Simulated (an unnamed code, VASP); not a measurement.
# Cross-check of BP between VASP and the unnamed code, part 2 of 2

Aim: how closely do two programs agree when they are given the same cell, functional and k mesh? The cell is taken from a series of runs on this material, whose earlier steps may have relaxed, scaled, displaced or heated it; both programs get it as it stands.

VASP 6.6.1 and the unnamed code.

So far: Set-up; VASP: zone-centre phonons, PBE, pair 1.

### Step 3. The unnamed code: zone-centre phonons, PBE, pair 1

Level of this step: the unnamed code beside VASP: Kohn-Sham DFT, plane waves, PBE (unnamed code).

The unnamed code runs on its PAW soft_1 files.

The same cell, functional and mesh now go to the unnamed code, which takes its cutoff from its data sets.

File input.yaml:

```yaml
crystal:
  lattice:
    - [0.0, 2.1831412483, 2.3136655105]
    - [2.1831412483, 0.0, 2.3136655105]
    - [2.1831412483, 2.1831412483, 0.0]
  atoms:
    - { symbol: B, position: [0.0, 0.0, 0.0] }
    - { symbol: P, position: [0.75, 0.75, 0.75] }
kpoints:
  mp_grid: { grid: [12, 12, 12] }
hamiltonian:
  xc: pbe
  pseudopotentials: { kind: paw, paw: { folder: soft_1 } }
scf:
  occupations: { method: fixed }
output:
  eigenvalues: true
phonons:
  method: dfpt
  dielectric: true
  rigid_motions: translations
```

Run with:

```
$ dft run input.yaml --threads 4 --pin off --max-ram 10240MiB --backend cpu --events-out ev --progress --plain --runs-dir out
```

Numbers of over 12 decimals in the logs are rounded to 6 here.

Log:

```text
Engine: dft, aarch64-unknown-linux-gnu
Pseudopotentials: kind: paw
Pseudopotential: B, paw, valence charge 3, recommended cutoff 420 eV (normal), soft_1/B.paw
Pseudopotential: P, paw, valence charge 5, recommended cutoff 420 eV (normal), soft_1/P.paw
Functional definition: PBE
  parameter kappa = 0.804
  parameter beta = 0.066725
  exchange = pbe_x(kappa = kappa, mu = beta*pi^2/3)
  correlation = pbe_c(beta = beta)
Crystal: 2 atoms, lattice volume = 22.054 Å³
Basis set: ecut = 420 eV, 427 PW (Γ), exchange–correlation on 48×48×48 points (8 copies of the dense FFT grid, shifted against one another)
Bands: 8, of which v1, the nominal top of the filled ones, is band 4 counted from 1 (3 counted from 0)
Symmetry: 8 space group operations
k-points: 868 of 1728 (irreducible under 1 space group operation, time reversal used)
Non-local potential: B, projectors of the file, l = 0: 2, l = 1: 2, l = 2: 1
Non-local potential: P, projectors of the file, l = 0: 2, l = 1: 2, l = 2: 1
PAW form: soft (Blöchl's): semilocal exchange-correlation on the pseudo side does not see the compensation charge
PAW one-centre angular grid: B, 110 points (default); XC on 64 Gauss nodes
PAW one-centre angular grid: P, 110 points (default); XC on 64 Gauss nodes
Initial density: superposition of atomic densities (chi_scale 0.1, normalization cell, long waves kept (reshape's long-wave potential 0.00 eV rms))
Initial wavefunctions: pseudopotential atomic-orbital guess
Functional: x = pbe(κ = 0.804, μ = 0.219515), c = pbe(β = 0.066725)
SCF iter   1: F=—  HF=-913.178217 eV  |F-HF|=—  |Δ(HF+E_count)|=         —  Δρ=1.00e-1  dr2=2.47e0  ethr=3.10e-3  ⟨swp⟩=4.9  Hψ=50141  notcnv=0  defer=1651
preconditioner: auto → none  [insulator: Δε(μ)=1.508 eV  Ē_g=13.383 eV  n_scr=0 (ndim 8)  ℏωp=22.4 eV  f_vac=0.000  ε∞_Penn≈3.8]
SCF iter   2: F=—  HF=-912.395308 eV  |F-HF|=—  |Δ(HF+E_count)|=   7.83e-1  Δρ=3.17e-2  dr2=1.63e-1  ethr=3.10e-3  ⟨swp⟩=2.5  Hψ=19445  notcnv=0  defer=1590
SCF iter   3: F=—  HF=-912.354606 eV  |F-HF|=—  |Δ(HF+E_count)|=   4.07e-2  Δρ=1.22e-2  dr2=2.06e-2  ethr=2.04e-3  ⟨swp⟩=3.0  Hψ=12173  notcnv=0  defer=1704
SCF iter   4: F=—  HF=-912.351241 eV  |F-HF|=—  |Δ(HF+E_count)|=   3.37e-3  Δρ=1.53e-3  dr2=2.42e-4  ethr=2.58e-4  ⟨swp⟩=3.0  Hψ=11896  notcnv=0  defer=1734
SCF iter   5: F=—  HF=-912.351291 eV  |F-HF|=—  |Δ(HF+E_count)|=   5.03e-5  Δρ=9.77e-5  dr2=1.16e-6  ethr=3.02e-6  ⟨swp⟩=3.0  Hψ=11679  notcnv=0  defer=1734
SCF iter   6: F=—  HF=-912.351293 eV  |F-HF|=—  |Δ(HF+E_count)|=   1.21e-6  Δρ=1.30e-5  dr2=2.00e-8  ethr=1.45e-8  ⟨swp⟩=2.2  Hψ=10204  notcnv=0  defer=1643
SCF iter   7: F=—  HF=-912.351293 eV  |F-HF|=—  |Δ(HF+E_count)|=   2.43e-8  Δρ=7.60e-7  dr2=1.27e-10  ethr=2.50e-10  ⟨swp⟩=2.0  Hψ=10296  notcnv=0  defer=1645
SCF iter   8: F=-912.351293 eV  HF=-912.351293 eV  |F-HF|=1.14e-13  |Δ(HF+E_count)|=  1.96e-11  Δρ=5.84e-8  dr2=5.41e-13  ethr=1.25e-12  ⟨swp⟩=10.0  Hψ=51715  notcnv=0
SCF 1 converged in 8 iterations: F = -912.351293 eV  dr2 = 5.41e-13
  greatest PAW one-centre occupation: 0.768 electrons in one spin orbital (limit 2), on the P atom at site 1 (counted from 0), in its partial waves of l = 0
NSCF: frozen V_eff on 67 k-points
DFPT response loops at Γ: preconditioner auto → none (the input reference at scf.mixing.eps_inf says where Resta's filter doesn't serve); β = 0.50; Broyden in place of MSR1
── the response to a field inside a basis, on 12×12×12 k-points: an SCF that follows is theirs, and a resumed run solves both again ──
Bands: 5, of which v1, the nominal top of the filled ones, is band 4 counted from 1 (3 counted from 0)
k-points: 468 of 1728 (irreducible under 2 space group operations, time reversal used)
Initial density: handed on by an earlier stage of this run
Initial wavefunctions: pseudopotential atomic-orbital guess (no wavefunctions were taken with the density)
Eigensolver: Dense (468 Hₖ)
SCF iter   1: F=—  HF=-912.351401 eV  |F-HF|=—  |Δ(HF+E_count)|=         —  Δρ=1.08e-4  dr2=3.28e-7  ethr=1.00e-1
preconditioner: auto → none  [insulator: Δε(μ)=0.874 eV  Ē_g=10.106 eV  n_scr=0 (ndim 8)  ℏωp=22.4 eV  f_vac=0.000  ε∞_Penn≈5.9]
SCF iter   2: F=-912.351402 eV  HF=-912.351402 eV  |F-HF|=4.06e-7  |Δ(HF+E_count)|=   1.18e-6  Δρ=5.52e-5  dr2=8.83e-8  ethr=4.10e-9
SCF 1 converged in 2 iterations: F = -912.351402 eV  dr2 = 8.83e-8
DFPT response loops at Γ: mixed as the last ones told, above
SCF converged after 8 iterations
Free energy (F): -912.351293 eV
Harris-Foulkes:  -912.351293 eV  (|F-HF|=1.14e-13)
Internal energy: -912.351293 eV  (E = F + TS)
E sigma→0 (E₀):  -912.351293 eV
Fermi energy:    10.262757 eV
--- Per-component energies (eV) ---
  E_band       = 26.707748
  E_kinetic    = 123.597342
  E_local      = -57.045137  (includes V_loc(G=0)·N_el)
  E_nonlocal   = 40.126696
  E_hartree    = 16.350747
  E_xc         = -107.809538
  E_vxc        = -102.369928  (∫ρ·V_xc dr)
  E_paw        = -636.408068  (= ΣΔE_a)
  E_vpaw       = -10.302726  (= ΣTr[D̂ρ^β])
  E_aug_tail   = 0.000006  (compensation charges beyond the density's cutoff)
  E_ewald      = -291.163340
  E_smearing   = -0.000000  (= −TS)
  E_closure    = 0.000000  (closes the sum)
  Σ components = -912.351293   (vs F -912.351293, Δ=0.00e0)
--- Band table (eV; the first three rows and the last of 868) ---
  k-point 0: bands = ["-5.9299", "9.6351", "10.2628", "10.2628", "13.4646", "13.4646", "13.7721", "18.2368"]
  k-point 1: bands = ["-5.7985", "8.9726", "9.6989", "10.0544", "13.7265", "13.7825", "14.1834", "18.5604"]
  k-point 2: bands = ["-5.4070", "7.1138", "9.1083", "9.6251", "14.0094", "14.4616", "14.7868", "19.3465"]
  k-point 867: bands = ["-2.3723", "0.6016", "7.8187", "8.6391", "13.6177", "15.0591", "15.1166", "20.4138"]
--- Phonons (Γ-DFPT): 4 representative perturbations + reference, on 868 of 1728 k-points (Σ response iterations 12) ---
  k mesh reduced under 1 symmetry operation, with k and −k counted as one. Each operation leaves every solved perturbation unchanged. A smaller set is not considered because the run solves the response to a homogeneous field
  ASR residual: 2.884e-5 → 0.000e0 eV/Å²; symmetrization residual: 3.475e-7 eV/Å²
  ASR residual per site (eV/Å²): 1.83e-5 2.88e-5
  Γ frequencies (cm⁻¹): 0.00 0.00 0.00 848.51 848.51 849.35
  ε∞ (high-frequency dielectric tensor):
        8.915542     0.000000     0.000000
        0.000000     8.915542     0.000000
        0.000000     0.000000     9.820625
  ε⁰ (static dielectric tensor: ions relaxed, cell fixed):
        9.113444    -0.000000     0.000000
       -0.000000     9.113444     0.000000
        0.000000     0.000000     9.989291
  ε⁰ − ε∞ (ionic part):
        0.197902    -0.000000     0.000000
       -0.000000     0.197902     0.000000
        0.000000     0.000000     0.168665
  softest optical mode at Γ: 848.51 cm⁻¹; the repairs (sum rule, projections) moved no ω² at Γ by more than (0.72 cm⁻¹)²
  Born effective charges Z* (e; rows j = field, columns β = displacement):
    site 0:
        -0.71536    0.00000    0.00000
         0.00000   -0.71536   -0.00000
        -0.00000   -0.00000   -0.66106
    site 1:
         0.71536   -0.00000   -0.00000
         0.00000    0.71536    0.00000
         0.00000    0.00000    0.66106
  Z* charge neutrality: 5.935e-4 e pre-enforcement
  solved inside a basis spanned on kpoints, on 12×12×12 k-points, its susceptibility summed on 16×16×16: ε∞ is read to err by 2.7e-2, Z* by 5.9e-3 e (field_mesh: kpoints solves on kpoints); Z* is corrected for what the basis lacks
  optical modes at Γ without the LO–TO term, one row a degenerate level:
      ω (cm⁻¹)  modes    IR ((D/Å)²/amu)
        848.51      2             2.9467
        849.35      1             1.2581
  optical modes at Γ + LO–TO along q̂ = [1.0000, 0.0000, 0.0000]:
      ω (cm⁻¹)  modes    IR ((D/Å)²/amu)
        848.51      1             1.4733
        849.35      1             1.2581
        857.88      1             1.4733
  optical modes at Γ + LO–TO along q̂ = [0.0000, 1.0000, 0.0000]:
      ω (cm⁻¹)  modes    IR ((D/Å)²/amu)
        848.51      1             1.4733
        849.35      1             1.2581
        857.88      1             1.4733
  optical modes at Γ + LO–TO along q̂ = [0.0000, 0.0000, 1.0000]:
      ω (cm⁻¹)  modes    IR ((D/Å)²/amu)
        848.51      2             2.9467
        856.61      1             1.2581
```

Run time: 29 s. Hardware: 4 threads of Arm Neoverse V2, shared host; peak memory 0.96 GiB.

### Step 4. Comparison

Known differences besides the potentials themselves: fixed occupations in the unnamed code, narrow Gaussian smearing in VASP; VASP's response is taken on the typed mesh, the unnamed code refines its own for the field response alone; the cutoff is 420 eV in the unnamed code and 500 eV in VASP. Total energies have different zeros and are not compared.

Compared:

| quantity | unnamed code | VASP | difference |
| --- | --- | --- | --- |
| ε∞ xx | 8.92 | 8.97 | -0.64 % |
| ε∞ yy | 8.92 | 8.97 | -0.64 % |
| ε∞ zz | 9.82 | 9.88 | -0.58 % |
| Born charge of B1 (mean of the diagonal) (e) | -0.70 | -0.68 | -0.02 |
| Born charge of P2 (mean of the diagonal) (e) | 0.70 | 0.68 | +0.02 |
| optical mode 1 to 2 (cm⁻¹) | 848.5 | 847.2 | +0.15 % |
| optical mode 3 (cm⁻¹) | 849.4 | 847.8 | +0.18 % |

Modes are paired by rising frequency, not by their patterns, so a pair may set unlike modes beside each other; they are those without the splitting of longitudinal modes.

### Step 5. VASP: zone-centre phonons, PBE, pair 2

Second derivatives magnify differences that forces hide, and they need a tight electronic threshold. The cell compared in this pair holds 22.42 Å³, against 22.05 Å³ for the pair before.

File INCAR:

```
SYSTEM = BP
PREC = Accurate
ENCUT = 500
EDIFF = 1E-08
NELM = 120
ISMEAR = 0
SIGMA = 0.01
LREAL = .FALSE.
ALGO = Normal
GGA = PE
NBANDS = 10
LORBIT = 11
LWAVE = .FALSE.
LCHARG = .FALSE.
ISIF = 2
IBRION = 8
LEPSILON = .TRUE.
LASPH = .TRUE.
GGA_COMPAT = .FALSE.
EFERMI = MIDGAP
KPAR = 2
```

File POSCAR:

```
BP
1.0
    0.0000000000      2.2058823030      2.3037280265
    2.2058823030      0.0000000000      2.3037280265
    2.2058823030      2.2058823030      0.0000000000
B P
1 1
Direct
    0.0000000000      0.0000000000      0.0000000000
    0.7500000000      0.7500000000      0.7500000000
```

File KPOINTS:

```
Automatic mesh
0
Gamma
12 12 12
0 0 0
```

Potentials, in the order of the species: B and P (PBE family, release 64).

Run with:

```
$ mpirun -np 2 vasp_std
```

Log:

```text
[... set-up lines as in an earlier step ...]
 entering main loop
       N       E                     dE             d eps       ncg     rms          rms(c)
DAV:   1     0.951783867253E+01    0.95178E+01   -0.40591E+03  3260   0.712E+02
DAV:   2    -0.131377912399E+02   -0.22656E+02   -0.21462E+02  4656   0.113E+02
DAV:   3    -0.136716108124E+02   -0.53382E+00   -0.53280E+00  4004   0.160E+01
DAV:   4    -0.136736038302E+02   -0.19930E-02   -0.19928E-02  4002   0.112E+00
[...]
DAV:  14    -0.128784095621E+02   -0.61104E-07   -0.28889E-08  3586   0.102E-03    0.136E-04
DAV:  15    -0.128784095464E+02    0.15696E-07   -0.18344E-09  1824   0.296E-04    0.687E-04
DAV:  16    -0.128784095473E+02   -0.91234E-09   -0.45135E-10  1742   0.117E-04
   1 F= -.12878410E+02 E0= -.12878410E+02  d E =0.000000E+00
 Linear response reoptimize wavefunctions to high precision
DAV:   1    -0.128784095469E+02    0.34140E-09   -0.39972E-11  1992   0.391E-05
DAV:   2    -0.128784095469E+02    0.93223E-11   -0.12600E-12  1718   0.106E-05
 Linear response G [H, r] |phi>, progress :
  Direction:   1
[...]
RMM:  11    -0.406111501778E-01    0.43631E-08    0.71733E-09 15565   0.368E-06    0.312E-07
 first order change of Fermi-energy   0.56890E-06
 force on displaced ion       2 direction 1 : -20.581   0.000   0.000
 Born effective charge ion    2 direction 1 :   0.640   0.000   0.000
 Linear response progress:
  Degree of freedom:   4/  4
       N       E                     dE             d eps       ncg     rms          rms(c)
RMM:   1    -0.439018944980E-01   -0.43902E-01    0.37825E-03 12885   0.143E+00
RMM:   2    -0.410383409625E-01    0.28636E-02   -0.81010E-04  8689   0.222E-01    0.156E-01
RMM:   3    -0.411090775048E-01   -0.70737E-04   -0.18700E-05  9205   0.403E-02    0.888E-02
RMM:   4    -0.414482307925E-01   -0.33915E-03   -0.29653E-05  9040   0.414E-02    0.944E-03
[...]
RMM:   9    -0.414004641469E-01    0.15646E-06   -0.25982E-08  9723   0.484E-05    0.119E-05
RMM:  10    -0.414004830353E-01   -0.18888E-07   -0.32882E-08 10041   0.111E-05    0.125E-05
RMM:  11    -0.414004783532E-01    0.46820E-08    0.16753E-09  9019   0.422E-06    0.566E-07
 first order change of Fermi-energy  -0.39964E+01
 force on displaced ion       2 direction 3 :  -0.000  -0.000 -20.544
 Born effective charge ion    2 direction 3 :   0.000   0.000   0.595
 Born effective charges drift removed
 Linear response finished
```

Parts of OUTCAR (step 5):

```text
  Total        1.7473301      1.7473301     -0.0367777      0.0000000      0.0000000      0.0000000
  in kB      124.8704493    124.8704493     -2.6282639      0.0000000      0.0000000      0.0000000
  external PRESSURE =      82.3708782 kB  Pullay stress =       0.0000000 kB

 POSITION                                       TOTAL-FORCE (eV/Angst)
 -----------------------------------------------------------------------------------
      0.00000      0.00000      0.00000        -0.000000     -0.000000      0.000000
      3.30882      3.30882      3.45559         0.000000      0.000000     -0.000000
 -----------------------------------------------------------------------------------
    total drift:                                0.000000      0.000000     -0.000000

 MACROSCOPIC STATIC DIELECTRIC TENSOR (including local field effects in DFT)
 ------------------------------------------------------
           9.016395    -0.000000     0.000000
          -0.000000     9.016395    -0.000000
          -0.000000     0.000000     9.691871
 ------------------------------------------------------

 MACROSCOPIC STATIC DIELECTRIC TENSOR IONIC CONTRIBUTION
 ------------------------------------------------------
           0.161266     0.000000     0.000000
           0.000000     0.161266    -0.000000
           0.000000    -0.000000     0.139937
 ------------------------------------------------------

[... 1 part as in an earlier step ...]

[... 1 further part left out ...]
```

### Step 6. The unnamed code: zone-centre phonons, PBE, pair 2

The same cell, functional and mesh now go to the unnamed code, which takes its cutoff from its data sets.

The cell is taken from a series of runs on this material, whose earlier steps may have relaxed, scaled, displaced or heated it; both programs get it as it stands.

input.yaml, the sections that differ from step 3:

```yaml
crystal:
  lattice:
    - [0.0, 2.205882303, 2.3037280265]
    - [2.205882303, 0.0, 2.3037280265]
    - [2.205882303, 2.205882303, 0.0]
  atoms:
    - { symbol: B, position: [0.0, 0.0, 0.0] }
    - { symbol: P, position: [0.75, 0.75, 0.75] }
# kpoints, hamiltonian, scf, output, phonons: as in step 3
```

Run with:

```
$ dft run input.yaml --threads 4 --pin off --max-ram 10240MiB --backend cpu --events-out ev --progress --plain --runs-dir out
```

Log:

```text
[...]
Crystal: 2 atoms, lattice volume = 22.419 Å³
Basis set: ecut = 420 eV, 427 PW (Γ), exchange–correlation on 48×48×48 points (8 copies of the dense FFT grid, shifted against one another)
Bands: 8, of which v1, the nominal top of the filled ones, is band 4 counted from 1 (3 counted from 0)
Symmetry: 8 space group operations
k-points: 868 of 1728 (irreducible under 1 space group operation, time reversal used)
[...]
optical modes at Γ + LO–TO along q̂ = [1.0000, 0.0000, 0.0000]:
      ω (cm⁻¹)  modes    IR ((D/Å)²/amu)
[...]
optical modes at Γ + LO–TO along q̂ = [0.0000, 1.0000, 0.0000]:
      ω (cm⁻¹)  modes    IR ((D/Å)²/amu)
[...]
836.95      1             1.2550
        844.88      1             1.2550
  optical modes at Γ + LO–TO along q̂ = [0.0000, 0.0000, 1.0000]:
      ω (cm⁻¹)  modes    IR ((D/Å)²/amu)
        836.95      2             2.5099
        842.77      1             1.0965
[key lines of the parts left out:]
SCF converged after 8 iterations
Free energy (F): -912.394794 eV
Fermi energy:    9.970707 eV
```

Elapsed: 29 s, on 4 threads of Arm Neoverse V2, shared host; peak memory 0.97 GiB.

### Step 7. Side by side

Compared:

| quantity | unnamed code | VASP | difference |
| --- | --- | --- | --- |
| ε∞ xx | 8.96 | 9.02 | -0.63 % |
| ε∞ yy | 8.96 | 9.02 | -0.63 % |
| ε∞ zz | 9.63 | 9.69 | -0.59 % |
| Born charge of B1 (mean of the diagonal) (e) | -0.65 | -0.63 | -0.02 |
| Born charge of P2 (mean of the diagonal) (e) | 0.65 | 0.63 | +0.02 |
| optical mode 1 (cm⁻¹) | 836.3 | 834.9 | +0.17 % |
| optical mode 2 to 3 (cm⁻¹) | 837.0 | 835.7 | +0.15 % |

Modes are paired by rising frequency, not by their patterns, so a pair may set unlike modes beside each other; they are those without the splitting of longitudinal modes.

### Step 8. Summary of results

```json
{
  "r.m.s. difference of the optical zone-centre modes, each program's sorted by frequency (zone-centre phonons, PBE, pair 1)": "1.4 cm⁻¹",
  "difference in ε∞ xx (zone-centre phonons, PBE, pair 1)": "-0.6 %",
  "r.m.s. difference of the optical zone-centre modes, each program's sorted by frequency (zone-centre phonons, PBE, pair 2)": "1.3 cm⁻¹",
  "difference in ε∞ xx (zone-centre phonons, PBE, pair 2)": "-0.6 %"
}
```

**Reading.** The r.m.s. difference of the optical zone-centre modes, each program's sorted by frequency is 1.4 cm⁻¹ (zone-centre phonons, PBE, pair 1). Among the rows given in per cent, the largest difference of the zone-centre phonons, PBE, pair 1 pair is in ε∞ xx, -0.6 %. Among the rows given in per cent, the largest difference of the zone-centre phonons, PBE, pair 2 pair is in ε∞ xx, -0.6 %. Such differences can come from data sets, numerical settings and the points named under the comparisons, not from the functional's error against experiment.

[Lines on the potential files, build, host, timing and source positions are cut from VASP's logs without a mark.]

[Logs are printed without paths, hosts, clocks, repeated set-up lines and the standing remarks that a program may print on its own settings, such as how far it seeks lower states.]

[Hosts, paths, dates, database ids (printed as entryN), source tags and the programs' standing remarks are cut or masked in the printed files.]

[VASP runs that did not converge can be left out without a line of their own.]
